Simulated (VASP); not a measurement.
# CuNi3N (Pm-3m) in VASP: relaxation of cell and atoms with r2SCAN

Aim: the relaxation of cell and atoms of CuNi3N with r2SCAN.

Program: VASP 6.6.1. These are calculated values, not measurements. Logs are shortened: lines on timing, memory, paths and dates and some standing lists are left out, and cuts for length are marked.

## Step 1: The cell of the first run

The structure is cubic, space group Pm-3m (No. 221). The conventional cell has a = 3.702 Å, b = 3.702 Å, c = 3.702 Å, α = 90.00°, β = 90.00°, γ = 90.00°. Within 3.5 Å of Cu (site symmetry m-3m) lie 12 Ni at 2.62 Å and 8 N at 3.21 Å. Within 2.5 Å of Ni (site symmetry 4/mmm) lie 2 N at 1.85 Å. Within 2.5 Å of N (site symmetry m-3m) lie 6 Ni at 1.85 Å.

## Step 2: Relaxation of cell and atoms, r2SCAN, collinear spin, ferromagnetic start

POSCAR reads:

```
CuNi3N
1.0
    3.7021274600      0.0000000000      0.0000000000
    0.0000000000      3.7021274600      0.0000000000
    0.0000000000      0.0000000000      3.7021274600
Cu Ni N
1 3 1
Direct
    0.0000000000      0.0000000000      0.0000000000
    0.0000000000      0.5000000000      0.5000000000
    0.5000000000      0.5000000000      0.0000000000
    0.5000000000      0.0000000000      0.5000000000
    0.5000000000      0.5000000000      0.5000000000
```

INCAR.step1 reads:

```
SYSTEM = CuNi3N
ALGO     = Normal         ! electronic algorithm
EDIFF    = 1E-4           ! SCF threshold, eV
ENCUT    = 600            ! plane-wave cutoff, eV
GGA      = PE             ! functional
ISMEAR   = -1             ! smearing method
ISPIN    = 2              ! spin polarisation
LASPH    = .TRUE.         ! aspherical terms in the spheres
LCHARG   = .FALSE.        ! write CHGCAR
LMAXMIX  = 4              ! l up to which the mixer works
LREAL    = .FALSE.        ! projectors in reciprocal space
LWAVE    = .TRUE.         ! write WAVECAR
MAGMOM   = 0 2 2 2 0      ! initial moments
NELM     = 150            ! most SCF steps
PREC     = Accurate       ! precision mode
SIGMA    = 0.15           ! smearing width, eV
```

INCAR.step2 reads:

```
SYSTEM = CuNi3N
ALGO     = Normal         ! electronic algorithm
EDIFF    = 1E-7           ! SCF threshold, eV
EDIFFG   = -0.05          ! ionic threshold
ENCUT    = 600            ! plane-wave cutoff, eV
IBRION   = 2              ! ionic algorithm
ISIF     = 3              ! what is computed and relaxed
ISMEAR   = -1             ! smearing method
ISPIN    = 2              ! spin polarisation
ISTART   = 1            
LASPH    = .TRUE.         ! aspherical terms in the spheres
LCHARG   = .FALSE.        ! write CHGCAR
LMAXMIX  = 4              ! l up to which the mixer works
LMIXTAU  = .TRUE.       
LORBIT   = 11             ! projections on sites
LREAL    = .FALSE.        ! projectors in reciprocal space
LWAVE    = .FALSE.        ! write WAVECAR
MAGMOM   = 0 2 2 2 0      ! initial moments
METAGGA  = R2SCAN         ! meta-GGA
NELM     = 150            ! most SCF steps
NSW      = 80             ! ionic steps
PREC     = Accurate       ! precision mode
SIGMA    = 0.15           ! smearing width, eV
```

KPOINTS reads:

```
k-points
0
G
  6 6 6
  0 0 0
```

Potentials or basis: VASP PAW PBE potentials, release 64 (Cu, Ni, N).

On the command line:

```bash
$ cat potpaw_PBE.64/Cu/POTCAR potpaw_PBE.64/Ni/POTCAR potpaw_PBE.64/N/POTCAR > POTCAR
$ cp INCAR.step1 INCAR
$ mpirun -np 1 vasp_std > vasp.out
$ cp INCAR.step2 INCAR
$ mpirun -np 1 vasp_std > vasp.out
```

OUTCAR:

```text
SYSTEM = CuNi3N
   EDIFF = 1E-7
   EDIFFG = -0.05
   ENCUT = 600
   IBRION = 2
   ISIF = 3
   ISMEAR = -1
   ISPIN = 2
   ISTART = 1
   LASPH = .TRUE.
   LORBIT = 11
   LREAL = .FALSE.
   METAGGA = R2SCAN
   NELM = 150
   NSW = 80
   PREC = Accurate

 ion  position               nearest neighbor table
   1  0.000  0.000  0.000-   2 2.62   3 2.62   4 2.62   2 2.62   4 2.62   2 2.62   3 2.62   2 2.62
                             3 2.62   4 2.62   4 2.62   3 2.62
   2  0.000  0.500  0.500-   5 1.85   5 1.85   4 2.62   1 2.62   1 2.62   3 2.62   1 2.62   4 2.62
                             1 2.62   3 2.62   4 2.62   3 2.62   3 2.62   4 2.62
   3  0.500  0.500  0.000-   5 1.85   5 1.85   4 2.62   1 2.62   2 2.62   4 2.62   2 2.62   1 2.62
                             4 2.62   4 2.62   1 2.62   2 2.62   2 2.62   1 2.62
   4  0.500  0.000  0.500-   5 1.85   5 1.85   3 2.62   1 2.62   1 2.62   3 2.62   2 2.62   3 2.62
                             2 2.62   3 2.62   1 2.62   2 2.62   1 2.62   2 2.62
   5  0.500  0.500  0.500-   2 1.85   3 1.85   4 1.85   3 1.85   4 1.85   2 1.85

  LATTYP: Found a simple cubic cell.
 ALAT       =     3.7021274600

  Lattice vectors:

 A1 = (   3.7021274600,   0.0000000000,   0.0000000000)
 A2 = (   0.0000000000,   3.7021274600,   0.0000000000)
 A3 = (   0.0000000000,   0.0000000000,   3.7021274600)

Analysis of symmetry for initial positions (statically):
=====================================================================
 Subroutine PRICEL returns:
 Original cell was already a primitive cell.

 Routine SETGRP: Setting up the symmetry group for a
 simple cubic supercell.

 Subroutine GETGRP returns: Found 48 space group operations
 (whereof 48 operations were pure point group operations)
 out of a pool of 48 trial point group operations.

The static configuration has the point symmetry O_h .

Analysis of symmetry for dynamics (positions and initial velocities):
=====================================================================
 Subroutine PRICEL returns:
 Original cell was already a primitive cell.

 Routine SETGRP: Setting up the symmetry group for a
 simple cubic supercell.

 Subroutine GETGRP returns: Found 48 space group operations
 (whereof 48 operations were pure point group operations)
 out of a pool of 48 trial point group operations.

The dynamic configuration has the point symmetry O_h .

Analysis of structural, dynamic, and magnetic symmetry:
=====================================================================
 Subroutine PRICEL returns:
 Original cell was already a primitive cell.

 Routine SETGRP: Setting up the symmetry group for a
 simple cubic supercell.

 Subroutine GETGRP returns: Found 48 space group operations
 (whereof 48 operations were pure point group operations)
 out of a pool of 48 trial point group operations.

The overall configuration has the point symmetry O_h .

 Subroutine INISYM returns: Found 48 space group operations
 (whereof 48 operations are pure point group operations),
 and found     1 'primitive' translations

----------------------------------------------------------------------------------------

                                     Primitive cell

  volume of cell :      50.7404

  direct lattice vectors                    reciprocal lattice vectors
     3.702127460  0.000000000  0.000000000     0.270114957  0.000000000  0.000000000
     0.000000000  3.702127460  0.000000000     0.000000000  0.270114957  0.000000000
     0.000000000  0.000000000  3.702127460     0.000000000  0.000000000  0.270114957

  length of vectors
     3.702127460  3.702127460  3.702127460     0.270114957  0.270114957  0.270114957

  position of ions in fractional coordinates (direct lattice)
     0.000000000  0.000000000  0.000000000
     0.000000000  0.500000000  0.500000000
     0.500000000  0.500000000  0.000000000
     0.500000000  0.000000000  0.500000000
     0.500000000  0.500000000  0.500000000

  ion indices of the primitive-cell ions
   primitive index   ion index
                 1           1
                 2           2
                 3           3
                 4           4
                 5           5

----------------------------------------------------------------------------------------

 KPOINTS: k-points

Automatic generation of k-mesh.
 Grid dimensions read from file:
 generate k-points for:    6    6    6

 Generating k-lattice:

  Cartesian coordinates                     Fractional coordinates (reciprocal lattice)
     0.045019160  0.000000000  0.000000000     0.166666667  0.000000000  0.000000000
     0.000000000  0.045019160  0.000000000     0.000000000  0.166666667  0.000000000
     0.000000000  0.000000000  0.045019160     0.000000000  0.000000000  0.166666667

  Length of vectors
     0.045019160  0.045019160  0.045019160

  Shift w.r.t. Gamma in fractional coordinates (k-lattice)
     0.000000000  0.000000000  0.000000000

 Subroutine IBZKPT returns following result:
 ===========================================

 Found     20 irreducible k-points:

 Following reciprocal coordinates:
            Coordinates               Weight
  0.000000  0.000000  0.000000      1.000000
  0.166667  0.000000  0.000000      6.000000
  0.333333  0.000000  0.000000      6.000000
  0.500000  0.000000  0.000000      3.000000
  0.166667  0.166667  0.000000     12.000000
  0.333333  0.166667  0.000000     24.000000
[... 12 lines left out ...]
  0.500000  0.500000  0.333333      6.000000
  0.500000  0.500000  0.500000      1.000000
   k-points           NKPTS =     20   k-points in BZ     NKDIM =     20   number of bands    NBANDS=     30
   number of dos      NEDOS =    301   number of ions     NIONS =      5
   total plane-waves  NPLWV =  27000
   dimension x,y,z NGX =    30 NGY =   30 NGZ =   30
   dimension x,y,z NGXF=    60 NGYF=   60 NGZF=   60
   ions per type =               1   3   1
   NGX,Y,Z   is equivalent  to a cutoff of  13.47, 13.47, 13.47 a.u.
   NGXF,Y,Z  is equivalent  to a cutoff of  26.94, 26.94, 26.94 a.u.
 SYSTEM =  CuNi3N
   PREC   = accura    normal or accurate (medium, high low for compatibility)
   ISTART =      1    job   : 0-new  1-cont  2-samecut
   ICHARG =      0    charge: 1-file 2-atom 10-const
   ISPIN  =      2    spin polarized calculation?
   LNONCOLLINEAR =      F non collinear calculations
   LSORBIT =      F    spin-orbit coupling
   LASPH  =      T    aspherical Exc in radial PAW
   ENCUT  =  600.0 eV  44.10 Ry    6.64 a.u.   7.39  7.39  7.39*2*pi/ulx,y,z
   NELM   =    150;   NELMIN=  2; NELMDL=  0     # of ELM steps
   EDIFF  = 0.1E-06   stopping-criterion for ELM
   LREAL  =      F    real-space projection
   EDIFFG = -.5E-01   stopping-criterion for IOM
   NSW    =     80    number of steps for IOM
   IBRION =      2    ionic relax: 0-MD 1-quasi-New 2-CG
   NFREE  =      1    steps in history (QN), initial steepest desc. (CG)
   ISIF   =      3    stress and relaxation
   ISYM   =      2    0-nonsym 1-usesym 2-fastsym
   POTIM  = 0.5000    time-step for ionic-motion
   TEBEG  =    0.0;   TEEND  =   0.0 temperature during run
   PSTRESS=    0.0 pullay stress
   NELECT =      46.0000    total number of electrons
   NUPDOWN=      -1.0000    fix difference up-down
   EMIN   =  10.00;   EMAX   =-10.00  energy-range for DOS
   EFERMI =   0.00;   METHOD = LEGACY
   ISMEAR =    -1;   SIGMA  =   0.15  broadening in eV -4-tet -1-fermi 0-gaus
   EFERMI_NEDOS =   21; number of points for ismear=-14 and -15
   IALGO  =     38    algorithm
   IMIX   =      4    mixing-type and parameters
     AMIX     =   0.40;   BMIX     =  1.00
     AMIX_MAG =   1.60;   BMIX_MAG =  1.00
  volume/ion in A,a.u.               =      10.15        68.48
  Fermi-wavevector in a.u.,A,eV,Ry     =   1.584441  2.994159 34.156791  2.510453
  Thomas-Fermi vector in A             =   2.684058
   LORBIT       =     11    0 simple, 1 ext, 2 COOP (PROOUT), +10 PAW based schemes
   METAGGA = R2SCAN    functional components
   LHFCALC =     F    Hartree Fock is set to
   AEXX    =    0.0000 exact exchange contribution
   IVDW    =     0    specifies the selected vdW correction
   LEPSILON=     F    determine dielectric tensor
   LRPA    =     F    only Hartree local field effects (RPA)
 conjugate gradient relaxation of ions
 spin polarized calculation
  energy-cutoff  :      600.00
  volume of cell :       50.74
 maximum number of plane-waves:      1743
 NGX is ok and might be reduce to    30
   NGX = 15   NGY = 15   NGZ = 15

--------------------------------------- Ionic step        1  -------------------------------------------

 number of electron      45.9999993 magnetization       0.0011893

 Free energy of the ion-electron system (eV)
  ---------------------------------------------------
  ext. energy  EPLUGINS =         0.00000000
  ---------------------------------------------------
  free energy    TOTEN  =       -56.12321832 eV

  energy without entropy =      -55.80713202  energy(sigma->0) =      -55.96517517

------------------------ aborting loop because EDIFF is reached ----------------------------------------

  FORCE on cell =-STRESS in cart. coord.  units (eV):
  Direction    XX          YY          ZZ          XY          YZ          ZX
  --------------------------------------------------------------------------------------
  -------------------------------------------------------------------------------------
  Total        0.2719076      0.2719076      0.2719076     -0.0000000      0.0000000     -0.0000000
  in kB        8.5857408      8.5857408      8.5857408     -0.0000000      0.0000000     -0.0000000
  external PRESSURE =       8.5857408 kB  Pullay stress =       0.0000000 kB
[... 63 lines left out ...]
  energy  without entropy=      -55.8039833639  energy(sigma->0) =      -55.96360769

--------------------------------------- Ionic step        3  -------------------------------------------

 number of electron      45.9999996 magnetization       0.0007095

 Free energy of the ion-electron system (eV)
  ---------------------------------------------------
  ext. energy  EPLUGINS =         0.00000000
  ---------------------------------------------------
  free energy    TOTEN  =       -56.12376404 eV

  energy without entropy =      -55.80608869  energy(sigma->0) =      -55.96492636

 E-fermi :   8.5942     XC(G=0): -13.9660

 val. band max:        8.5706362144   @ k =   0.3333   0.3333   0.0000
 cond. band min:       8.6024007442   @ k =   0.3333   0.3333   0.0000
 fundamental gap:      0.0317645298
 Fermi energy:         8.5941872386

 spin component 1

 k-point     1 :       0.0000    0.0000    0.0000
  band No.  band energies     occupation
      1      -9.9694      1.00000
      2       1.4377      1.00000
      3       3.2713      1.00000
      4       3.2713      1.00000
      5       3.2713      1.00000
      6       4.5135      1.00000
[... 649 lines left out ...]
     29      18.5723      0.00000
     30      18.5723      0.00000
 Fermi energy:         8.5941872386

 spin component 2

 k-point     1 :       0.0000    0.0000    0.0000
  band No.  band energies     occupation
      1      -9.9693      1.00000
      2       1.4378      1.00000
      3       3.2714      1.00000
      4       3.2714      1.00000
      5       3.2714      1.00000
      6       4.5136      1.00000
[... 681 lines left out ...]
  FREE ENERGIE OF THE ION-ELECTRON SYSTEM (eV)
  ---------------------------------------------------
  free  energy   TOTEN  =       -56.1237640356 eV

  energy  without entropy=      -55.8060886890  energy(sigma->0) =      -55.96492636

 reached required accuracy - stopping structural energy minimisation

 total charge

# of ion       s       p       d       tot
------------------------------------------
    1        0.414   0.349   9.241  10.005
    2        0.455   0.594   8.471   9.519
    3        0.455   0.594   8.471   9.519
    4        0.455   0.594   8.471   9.519
    5        1.252   2.542   0.000   3.794
--------------------------------------------------
tot          3.030   4.673  34.653  42.356

 magnetization (x)

# of ion       s       p       d       tot
------------------------------------------
    1       -0.000  -0.000  -0.000  -0.000
    2        0.000   0.000   0.000   0.000
    3        0.000   0.000   0.000   0.000
    4        0.000   0.000   0.000   0.000
    5        0.000   0.000   0.000   0.000
--------------------------------------------------
tot          0.000   0.000   0.001   0.001
```

Wall time 6.4 min (1 thread of Intel Xeon 6975P-C (Granite Rapids), shared host); peak memory 0.24 GiB.

Results:

```
Free energy                                           : -56.1238 eV
Relaxed volume                                        : 10.19 Å³/atom
Relaxed cell                                          : a = 3.707 Å, b = 3.707 Å, c = 3.707 Å, α = 90.00°, β = 90.00°, γ = 90.00°
Space group after relaxing (to 0.1 Å)                 : Pm-3m (No. 221)
Energy gained by relaxing                             : 0.1 meV/atom
Ionic steps                                           : 3
Pressure after relaxing                               : 0.0 GPa
Band gap on the k mesh                                : zero (filled and empty bands overlap)
Net moment                                            : 0.00 μB per cell
Valence electrons inside the program's atomic spheres : Cu 10.01; Ni 9.52; N 3.79
```

Step by step:
| step | energy change (eV) | largest force (eV/Å) | pressure (GPa) | volume (Å³) |
| --- | --- | --- | --- | --- |
| 1 | 0.0000 | 0.0000 | 0.86 | 50.74 |
| 2 | 0.0000 | 0.0000 | -0.85 | 51.14 |
| 3 | -0.0005 | 0.0000 | 0.00 | 50.94 |

Final structure:
```xyz
5
Lattice="3.7070 0.0000 0.0000 0.0000 3.7070 0.0000 0.0000 0.0000 3.7070" Properties=species:S:1:pos:R:3 pbc="T T T"
Cu    0.0000    0.0000    0.0000
Ni    0.0000    1.8535    1.8535
Ni    1.8535    1.8535    0.0000
Ni    1.8535    0.0000    1.8535
N     1.8535    1.8535    1.8535
```

Levels at points of the mesh, in eV from the Fermi level:
Spin up:
| k point | band 19 | band 20 | band 21 | band 22 | band 23 | band 24 | band 25 | band 26 | band 27 | band 28 |
| --- | --- | --- | --- | --- | --- | --- | --- | --- | --- | --- |
| (0.00, 0.00, 0.00) | -0.69 | -0.69 | -0.54 | -0.54 | -0.54 | -0.32 | 2.14 | 5.25 | 5.25 | 5.25 |
| (0.50, 0.00, 0.00) | -1.02 | -0.90 | -0.69 | -0.55 | -0.50 | -0.50 | 2.47 | 3.31 | 6.68 | 6.68 |
| (0.50, 0.50, 0.00) | -1.29 | -0.90 | -0.76 | 0.02 | 0.02 | 0.25 | 0.55 | 5.00 | 5.00 | 5.58 |
| (0.50, 0.50, 0.50) | -0.66 | -0.59 | -0.59 | -0.59 | -0.57 | -0.57 | 1.61 | 1.61 | 1.61 | 4.49 |
Spin down:
| k point | band 20 | band 21 | band 22 | band 23 | band 24 | band 25 | band 26 | band 27 |
| --- | --- | --- | --- | --- | --- | --- | --- | --- |
| (0.00, 0.00, 0.00) | -0.69 | -0.54 | -0.54 | -0.54 | -0.32 | 2.14 | 5.25 | 5.25 |
| (0.50, 0.00, 0.00) | -0.90 | -0.69 | -0.55 | -0.50 | -0.50 | 2.47 | 3.31 | 6.68 |
| (0.50, 0.50, 0.00) | -0.90 | -0.76 | 0.02 | 0.02 | 0.25 | 0.55 | 5.00 | 5.00 |
| (0.50, 0.50, 0.50) | -0.59 | -0.59 | -0.59 | -0.57 | -0.57 | 1.61 | 1.61 | 1.61 |

Caveat: the PAW data sets were made with another functional, which shifts forces and pressure a little.
